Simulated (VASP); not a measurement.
# Li3Al2 (R-3m) in VASP: a series of runs

Runs on Li3Al2. Level: PBEsol. Tasks: single point.

Program: VASP 6.6.1. These are calculated values, not measurements. Logs are shortened: lines on timing, memory, paths and dates and some standing lists are left out, and cuts for length are marked.

### 1 The crystal as given

Symmetry: R-3m, No. 166, trigonal system. The conventional cell has a = 4.492 Å, b = 4.492 Å, c = 14.305 Å, α = 90.00°, β = 90.00°, γ = 120.00°. Around Li (site symmetry 3m) lie 7 Al at 2.77 to 3.17 Å and 4 Li at 2.77 to 2.80 Å. Around Li (site symmetry -3m) lie 6 Li at 2.77 Å and 2 Al at 2.81 Å. Around Al (site symmetry 3m) lie 3 Al at 2.73 Å and 5 Li at 2.77 to 2.94 Å.

The cell comes from a database or a generator and needn't be the stable form of this composition.

### 2 Single point, PBEsol

INCAR

```
SYSTEM = Li3Al2
ALGO = Normal ; EDIFF = 1E-7
ENCUT = 520 ; GGA = PS
ISIF = 2 ; ISMEAR = -1
LASPH = .True. ; LCHARG = .False.
LREAL = .False. ; LWAVE = .False.
NBANDS = 16 ; NELM = 80
PREC = Accurate ; SIGMA = 0.1
```

KPOINTS

```
k-points
0
Gamma
  6 6 6
  0 0 0
```

POSCAR

```
Li3Al2
1.0
    2.2461207616      1.2967984245      4.7682979373
   -2.2461207616      1.2967984245      4.7682979373
    0.0000000000     -2.5935968590      4.7682979373
Li Al
3 2
Direct
    0.5977897500      0.5977897500      0.5977897500
    0.4022102500      0.4022102500      0.4022102500
    0.0000000000      0.0000000000      0.0000000000
    0.1963518300      0.1963518300      0.1963518300
    0.8036481700      0.8036481700      0.8036481700
```

Potentials or basis: VASP PAW PBE potentials, release 64 (Li_sv, Al).

Command:

```
$ cat potpaw_PBE.64/Li_sv/POTCAR potpaw_PBE.64/Al/POTCAR > POTCAR
$ mpirun -np 1 vasp_std > vasp.out
```

OUTCAR:

```text
SYSTEM = Li3Al2
   EDIFF = 1E-7
   ENCUT = 520
   GGA = PS
   ISIF = 2
   ISMEAR = -1
   LASPH = .True.
   LREAL = .False.
   NELM = 80
   PREC = Accurate

 ion  position               nearest neighbor table
   1  0.598  0.598  0.598-   4 2.77   4 2.77   4 2.77   5 2.94
   2  0.402  0.402  0.402-   5 2.77   5 2.77   5 2.77   4 2.94
   3  0.000  0.000  0.000-   4 2.81   5 2.81
   4  0.196  0.196  0.196-   5 2.73   5 2.73   5 2.73   1 2.77   1 2.77   1 2.77   3 2.81   2 2.94

   5  0.804  0.804  0.804-   4 2.73   4 2.73   4 2.73   2 2.77   2 2.77   2 2.77   3 2.81   1 2.94

  LATTYP: Found a trigonal (rhomboedric) cell.
 ALAT       =     5.4280208040
 COS(alpha) =     0.6575373654

  Lattice vectors:

 A1 = (   2.2461207616,   1.2967984245,   4.7682979373)
 A2 = (  -2.2461207616,   1.2967984245,   4.7682979373)
 A3 = (   0.0000000000,  -2.5935968590,   4.7682979373)

Analysis of symmetry for initial positions (statically):
=====================================================================
 Subroutine PRICEL returns:
 Original cell was already a primitive cell.

 Routine SETGRP: Setting up the symmetry group for a
 trigonal (rhombohedral) supercell.

 Subroutine GETGRP returns: Found 12 space group operations
 (whereof 12 operations were pure point group operations)
 out of a pool of 12 trial point group operations.

The static configuration has the point symmetry D_3d.

Analysis of symmetry for dynamics (positions and initial velocities):
=====================================================================
 Subroutine PRICEL returns:
 Original cell was already a primitive cell.

 Routine SETGRP: Setting up the symmetry group for a
 trigonal (rhombohedral) supercell.

 Subroutine GETGRP returns: Found 12 space group operations
 (whereof 12 operations were pure point group operations)
 out of a pool of 12 trial point group operations.

The dynamic configuration has the point symmetry D_3d.

 Subroutine INISYM returns: Found 12 space group operations
 (whereof 12 operations are pure point group operations),
 and found     1 'primitive' translations

----------------------------------------------------------------------------------------

                                     Primitive cell

  volume of cell :      83.3336

  direct lattice vectors                    reciprocal lattice vectors
     2.246120762  1.296798424  4.768297937     0.222606019  0.128521645  0.069906146
    -2.246120762  1.296798424  4.768297937    -0.222606019  0.128521645  0.069906146
     0.000000000 -2.593596859  4.768297937     0.000000000 -0.257043289  0.069906146

  length of vectors
     5.428020804  5.428020804  5.428020807     0.266379658  0.266379658  0.266379657

  position of ions in fractional coordinates (direct lattice)
     0.597789750  0.597789750  0.597789750
     0.402210250  0.402210250  0.402210250
     0.000000000  0.000000000  0.000000000
     0.196351830  0.196351830  0.196351830
     0.803648170  0.803648170  0.803648170

  ion indices of the primitive-cell ions
   primitive index   ion index
                 1           1
                 2           2
                 3           3
                 4           4
                 5           5

----------------------------------------------------------------------------------------

 KPOINTS: k-points

Automatic generation of k-mesh.
 Grid dimensions read from file:
 generate k-points for:    6    6    6

 Generating k-lattice:

  Cartesian coordinates                     Fractional coordinates (reciprocal lattice)
     0.037101003  0.021420274  0.011651024     0.166666667 -0.000000000  0.000000000
    -0.037101003  0.021420274  0.011651024    -0.000000000  0.166666667  0.000000000
     0.000000000 -0.042840548  0.011651024     0.000000000  0.000000000  0.166666667

  Length of vectors
     0.044396610  0.044396610  0.044396610

  Shift w.r.t. Gamma in fractional coordinates (k-lattice)
     0.000000000  0.000000000  0.000000000

 Subroutine IBZKPT returns following result:
 ===========================================

 Found     32 irreducible k-points:

 Following reciprocal coordinates:
            Coordinates               Weight
  0.000000  0.000000  0.000000      1.000000
  0.166667 -0.000000 -0.000000      6.000000
  0.333333 -0.000000 -0.000000      6.000000
  0.500000  0.000000  0.000000      3.000000
  0.166667  0.166667 -0.000000      6.000000
  0.333333  0.166667 -0.000000     12.000000
[... 16 lines left out ...]
  0.500000  0.500000  0.166667      6.000000
 -0.333333  0.500000  0.166667     12.000000
 [... further k-points ...]
   k-points           NKPTS =     32   k-points in BZ     NKDIM =     32   number of bands    NBANDS=     16
   number of dos      NEDOS =    301   number of ions     NIONS =      5
   total plane-waves  NPLWV =  64000
   dimension x,y,z NGX =    40 NGY =   40 NGZ =   40
   dimension x,y,z NGXF=    80 NGYF=   80 NGZF=   80
   ions per type =               3   2
   NGX,Y,Z   is equivalent  to a cutoff of  12.25, 12.25, 12.25 a.u.
   NGXF,Y,Z  is equivalent  to a cutoff of  24.50, 24.50, 24.50 a.u.
 SYSTEM =  Li3Al2
   PREC   = accura    normal or accurate (medium, high low for compatibility)
   ISTART =      0    job   : 0-new  1-cont  2-samecut
   ICHARG =      2    charge: 1-file 2-atom 10-const
   ISPIN  =      1    spin polarized calculation?
   LNONCOLLINEAR =      F non collinear calculations
   LSORBIT =      F    spin-orbit coupling
   LASPH  =      T    aspherical Exc in radial PAW
   ENCUT  =  520.0 eV  38.22 Ry    6.18 a.u.  10.09 10.09 10.09*2*pi/ulx,y,z
   NELM   =     80;   NELMIN=  2; NELMDL= -5     # of ELM steps
   EDIFF  = 0.1E-06   stopping-criterion for ELM
   LREAL  =      F    real-space projection
   EDIFFG = 0.1E-05   stopping-criterion for IOM
   NSW    =      0    number of steps for IOM
   IBRION =     -1    ionic relax: 0-MD 1-quasi-New 2-CG
   NFREE  =      0    steps in history (QN), initial steepest desc. (CG)
   ISIF   =      2    stress and relaxation
   ISYM   =      2    0-nonsym 1-usesym 2-fastsym
   POTIM  = 0.5000    time-step for ionic-motion
   TEBEG  =    0.0;   TEEND  =   0.0 temperature during run
   PSTRESS=    0.0 pullay stress
   NELECT =      15.0000    total number of electrons
   NUPDOWN=      -1.0000    fix difference up-down
   EMIN   =  10.00;   EMAX   =-10.00  energy-range for DOS
   EFERMI =   0.00;   METHOD = LEGACY
   ISMEAR =    -1;   SIGMA  =   0.10  broadening in eV -4-tet -1-fermi 0-gaus
   EFERMI_NEDOS =   21; number of points for ismear=-14 and -15
   IALGO  =     38    algorithm
   IMIX   =      4    mixing-type and parameters
     AMIX     =   0.40;   BMIX     =  1.00
     AMIX_MAG =   1.60;   BMIX_MAG =  1.00
  volume/ion in A,a.u.               =      16.67       112.47
  Fermi-wavevector in a.u.,A,eV,Ry     =   0.924340  1.746750 11.624883  0.854405
  Thomas-Fermi vector in A             =   2.050075
   LORBIT       =      0    0 simple, 1 ext, 2 COOP (PROOUT), +10 PAW based schemes
   GGA     = PS    functional components
   LHFCALC =     F    Hartree Fock is set to
   AEXX    =    0.0000 exact exchange contribution
   IVDW    =     0    specifies the selected vdW correction
   LEPSILON=     F    determine dielectric tensor
   LRPA    =     F    only Hartree local field effects (RPA)
 non-spin polarized calculation
  energy-cutoff  :      520.00
  volume of cell :       83.33
 maximum number of plane-waves:      2268
   NGX = 21   NGY = 21   NGZ = 21

 number of electron      15.0000006 magnetization

 Free energy of the ion-electron system (eV)
  ---------------------------------------------------
  ext. energy  EPLUGINS =         0.00000000
  ---------------------------------------------------
  free energy    TOTEN  =       -14.95648781 eV

  energy without entropy =      -14.92238376  energy(sigma->0) =      -14.93943578

 E-fermi :   3.6985     XC(G=0):  -8.6756

 val. band max:        3.6567402640   @ k =   0.1667   0.1667  -0.0000
 cond. band min:       3.7037320177   @ k =   0.3333   0.1667  -0.0000
 fundamental gap:      0.0469917537
 Fermi energy:         3.6984999851

 k-point     1 :       0.0000    0.0000    0.0000
  band No.  band energies     occupation
      1     -41.9854      2.00000
      2     -41.8433      2.00000
      3     -41.8323      2.00000
      4      -4.1035      2.00000
      5       2.0405      2.00000
      6       2.8993      1.99932
[... 8 lines left out ...]
     15       7.9009      0.00000
     16       9.0800      0.00000

 k-point     2 :       0.1667   -0.0000   -0.0000
  band No.  band energies     occupation
      1     -41.9848      2.00000
      2     -41.8436      2.00000
      3     -41.8326      2.00000
      4      -3.8614      2.00000
      5       1.7819      2.00000
      6       2.3367      2.00000
[... 8 lines left out ...]
     15       9.8791      0.00000
     16      10.0458      0.00000

 k-point     3 :       0.3333   -0.0000   -0.0000
  band No.  band energies     occupation
      1     -41.9834      2.00000
      2     -41.8441      2.00000
      3     -41.8332      2.00000
      4      -3.1515      2.00000
      5      -0.0187      2.00000
      6       1.9715      2.00000
[... 8 lines left out ...]
     15      10.3142      0.00000
     16      12.7931      0.00000

 k-point     4 :       0.5000    0.0000    0.0000
  band No.  band energies     occupation
      1     -41.9828      2.00000
      2     -41.8444      2.00000
      3     -41.8336      2.00000
      4      -2.3321      2.00000
      5      -1.3113      2.00000
      6       1.9843      2.00000
[... 8 lines left out ...]
     15      11.5167      0.00000
     16      12.1470      0.00000

 k-point     5 :       0.1667    0.1667   -0.0000
  band No.  band energies     occupation
      1     -41.9847      2.00000
      2     -41.8434      2.00000
      3     -41.8329      2.00000
      4      -3.8358      2.00000
      5       1.4860      2.00000
      6       2.4648      1.99999
[... 8 lines left out ...]
     15       9.2893      0.00000
     16       9.8561      0.00000

 k-point     6 :       0.3333    0.1667   -0.0000
  band No.  band energies     occupation
      1     -41.9837      2.00000
      2     -41.8435      2.00000
      3     -41.8335      2.00000
      4      -3.3344      2.00000
      5       0.7013      2.00000
      6       1.6530      2.00000
[... 8 lines left out ...]
     15      10.4876      0.00000
     16      10.9440      0.00000
[... 267 lines left out ...]
 k-point    21 :      -0.3333    0.3333    0.1667
  band No.  band energies     occupation
      1     -41.9827      2.00000
      2     -41.8432      2.00000
      3     -41.8347      2.00000
      4      -2.2786      2.00000
      5      -0.8887      2.00000
      6       1.2008      2.00000
[... 8 lines left out ...]
     15      11.2850      0.00000
     16      11.5239      0.00000

 k-point    22 :      -0.1667    0.3333    0.1667
  band No.  band energies     occupation
      1     -41.9828      2.00000
      2     -41.8437      2.00000
      3     -41.8342      2.00000
      4      -2.5191      2.00000
      5      -0.5673      2.00000
      6       1.3042      2.00000
[... 8 lines left out ...]
     15      11.4028      0.00000
     16      11.8757      0.00000

 k-point    23 :       0.5000    0.5000    0.1667
  band No.  band energies     occupation
      1     -41.9834      2.00000
      2     -41.8422      2.00000
      3     -41.8353      2.00000
      4      -2.8936      2.00000
      5       0.0197      2.00000
      6       0.7178      2.00000
[... 8 lines left out ...]
     15      10.0782      0.00000
     16      10.9115      0.00000

 k-point    24 :      -0.3333    0.5000    0.1667
  band No.  band energies     occupation
      1     -41.9828      2.00000
      2     -41.8427      2.00000
      3     -41.8353      2.00000
      4      -2.2605      2.00000
      5      -0.7280      2.00000
      6       0.9473      2.00000
[... 8 lines left out ...]
     15      10.9761      0.00000
     16      11.4483      0.00000

 [... further k-points ...]
[... 5 lines left out ...]
  --------------------------------------------------------------------------------------
  -------------------------------------------------------------------------------------
  Total       -0.9767331     -0.9767331     -0.8143914      0.0000000      0.0000000      0.0000000
  in kB      -18.7787332    -18.7787332    -15.6575415      0.0000000      0.0000000      0.0000000
  external PRESSURE =     -17.7383360 kB  Pullay stress =       0.0000000 kB

 VOLUME and BASIS-vectors are now :
 -----------------------------------------------------------------------------
  energy-cutoff  :      520.00
  volume of cell :       83.33
      direct lattice vectors                 reciprocal lattice vectors
     2.246120762  1.296798424  4.768297937     0.222606019  0.128521645  0.069906146
    -2.246120762  1.296798424  4.768297937    -0.222606019  0.128521645  0.069906146
     0.000000000 -2.593596859  4.768297937     0.000000000 -0.257043289  0.069906146

 POSITION                                       TOTAL-FORCE (eV/Angst)
 -----------------------------------------------------------------------------------
      0.00000     -0.00000      8.55132         0.000000      0.000000     -0.021419
      0.00000     -0.00000      5.75357         0.000000     -0.000000      0.021419
      0.00000      0.00000      0.00000         0.000000      0.000000     -0.000000
      0.00000     -0.00000      2.80879         0.000000     -0.000000      0.069868
      0.00000     -0.00000     11.49610         0.000000      0.000000     -0.069868
 -----------------------------------------------------------------------------------
    total drift:                                0.000000     -0.000000     -0.000000

  FREE ENERGIE OF THE ION-ELECTRON SYSTEM (eV)
  ---------------------------------------------------
  free  energy   TOTEN  =       -14.9564878051 eV

  energy  without entropy=      -14.9223837625  energy(sigma->0) =      -14.93943578
```

Run time: 20 s. Hardware: 1 thread of Intel Xeon 6975P-C (Granite Rapids), shared host; peak memory 0.23 GiB.

Results:

```yaml
Free_energy: -14.9565 eV
Largest_force: 0.070 eV/Å
Band_gap_on_the_k_mesh: none (metal or under the smearing width)
```

Forces on the atoms (eV/Å):
```
Li   0.000  0.000 -0.021
Li   0.000  0.000  0.021
Li   0.000  0.000  0.000
Al   0.000  0.000  0.070
Al   0.000  0.000 -0.070
```

Caveat: the cutoff is under 1.25 times the usual one of these potentials, so pressure, stress and relaxed cells hold a basis-set (Pulay) error; the PAW data sets were made with another functional, which shifts forces and pressure a little.

### 3 Single point, PBEsol

This run uses another cell than the first one, of 17.15 Å³/atom, 1.029 times its volume.

INCAR

```
SYSTEM = Li3Al2
PREC     = Accurate       ! precision mode
ENCUT    = 520            ! plane-wave cutoff, eV
EDIFF    = 1E-6           ! SCF threshold, eV
ISMEAR   = -1             ! smearing method
SIGMA    = 0.1            ! smearing width, eV
LREAL    = .FALSE.        ! projectors in reciprocal space
LASPH    = .TRUE.         ! aspherical terms in the spheres
NELM     = 60             ! most SCF steps
ALGO     = Normal         ! electronic algorithm
ISIF     = 2              ! what is computed and relaxed
LWAVE    = .FALSE.        ! write WAVECAR
LCHARG   = .FALSE.        ! write CHGCAR
GGA      = PS             ! functional
NBANDS   = 16             ! bands
```

KPOINTS

```
regular mesh
0
G
  6 6 6
  0 0 0
```

POSCAR: that of step 2 with these lines changed.

```diff
@@ -2,5 +2,5 @@
 1.0
-    2.2461207616      1.2967984245      4.7682979373
-   -2.2461207616      1.2967984245      4.7682979373
-    0.0000000000     -2.5935968590      4.7682979373
+    2.2675136754      1.3091496290      4.8137130319
+   -2.2675136754      1.3091496290      4.8137130319
+    0.0000000000     -2.6182992682      4.8137130319
 Li Al
```

Potentials or basis: VASP PAW PBE potentials, release 64 (Li_sv, Al).

Command:

```
$ cat potpaw_PBE.64/Li_sv/POTCAR potpaw_PBE.64/Al/POTCAR > POTCAR
$ mpirun -np 1 vasp_std > vasp.out
```

It took 27 s on 1 thread of Intel Xeon 6975P-C (Granite Rapids), shared host; peak memory 0.24 GiB.

It converged, with:

```
Free energy            : -14.9242 eV
Largest force          : 0.036 eV/Å
Band gap on the k mesh : none (metal or under the smearing width)
```

Forces in eV/Å, atoms in the order of the input:
```
Li   0.000  0.000 -0.027
Li   0.000  0.000  0.027
Li   0.000  0.000  0.000
Al   0.000  0.000  0.036
Al   0.000  0.000 -0.036
```

Levels at points of the mesh, in eV from the Fermi level:
| k point | band 3 | band 4 | band 5 | band 6 | band 7 | band 8 | band 9 | band 10 | band 11 | band 12 |
| --- | --- | --- | --- | --- | --- | --- | --- | --- | --- | --- |
| (0.00, 0.00, 0.00) | -45.59 | -7.70 | -1.65 | -0.79 | 0.44 | 0.44 | 1.68 | 1.68 | 1.68 | 3.93 |
| (0.50, 0.00, 0.00) | -45.59 | -5.97 | -4.96 | -1.68 | -1.00 | 0.76 | 0.82 | 1.06 | 1.63 | 3.24 |
| (0.50, 0.50, 0.00) | -45.59 | -5.91 | -4.53 | -2.19 | -1.75 | -1.52 | 0.68 | 4.60 | 4.83 | 5.09 |
| (0.50, 0.50, 0.50) | -45.59 | -7.35 | -4.14 | 0.23 | 0.23 | 1.13 | 1.13 | 1.93 | 3.76 | 4.92 |

Caveat: the cutoff is under 1.25 times the usual one of these potentials, so pressure, stress and relaxed cells hold a basis-set (Pulay) error; the PAW data sets were made with another functional, which shifts forces and pressure a little.
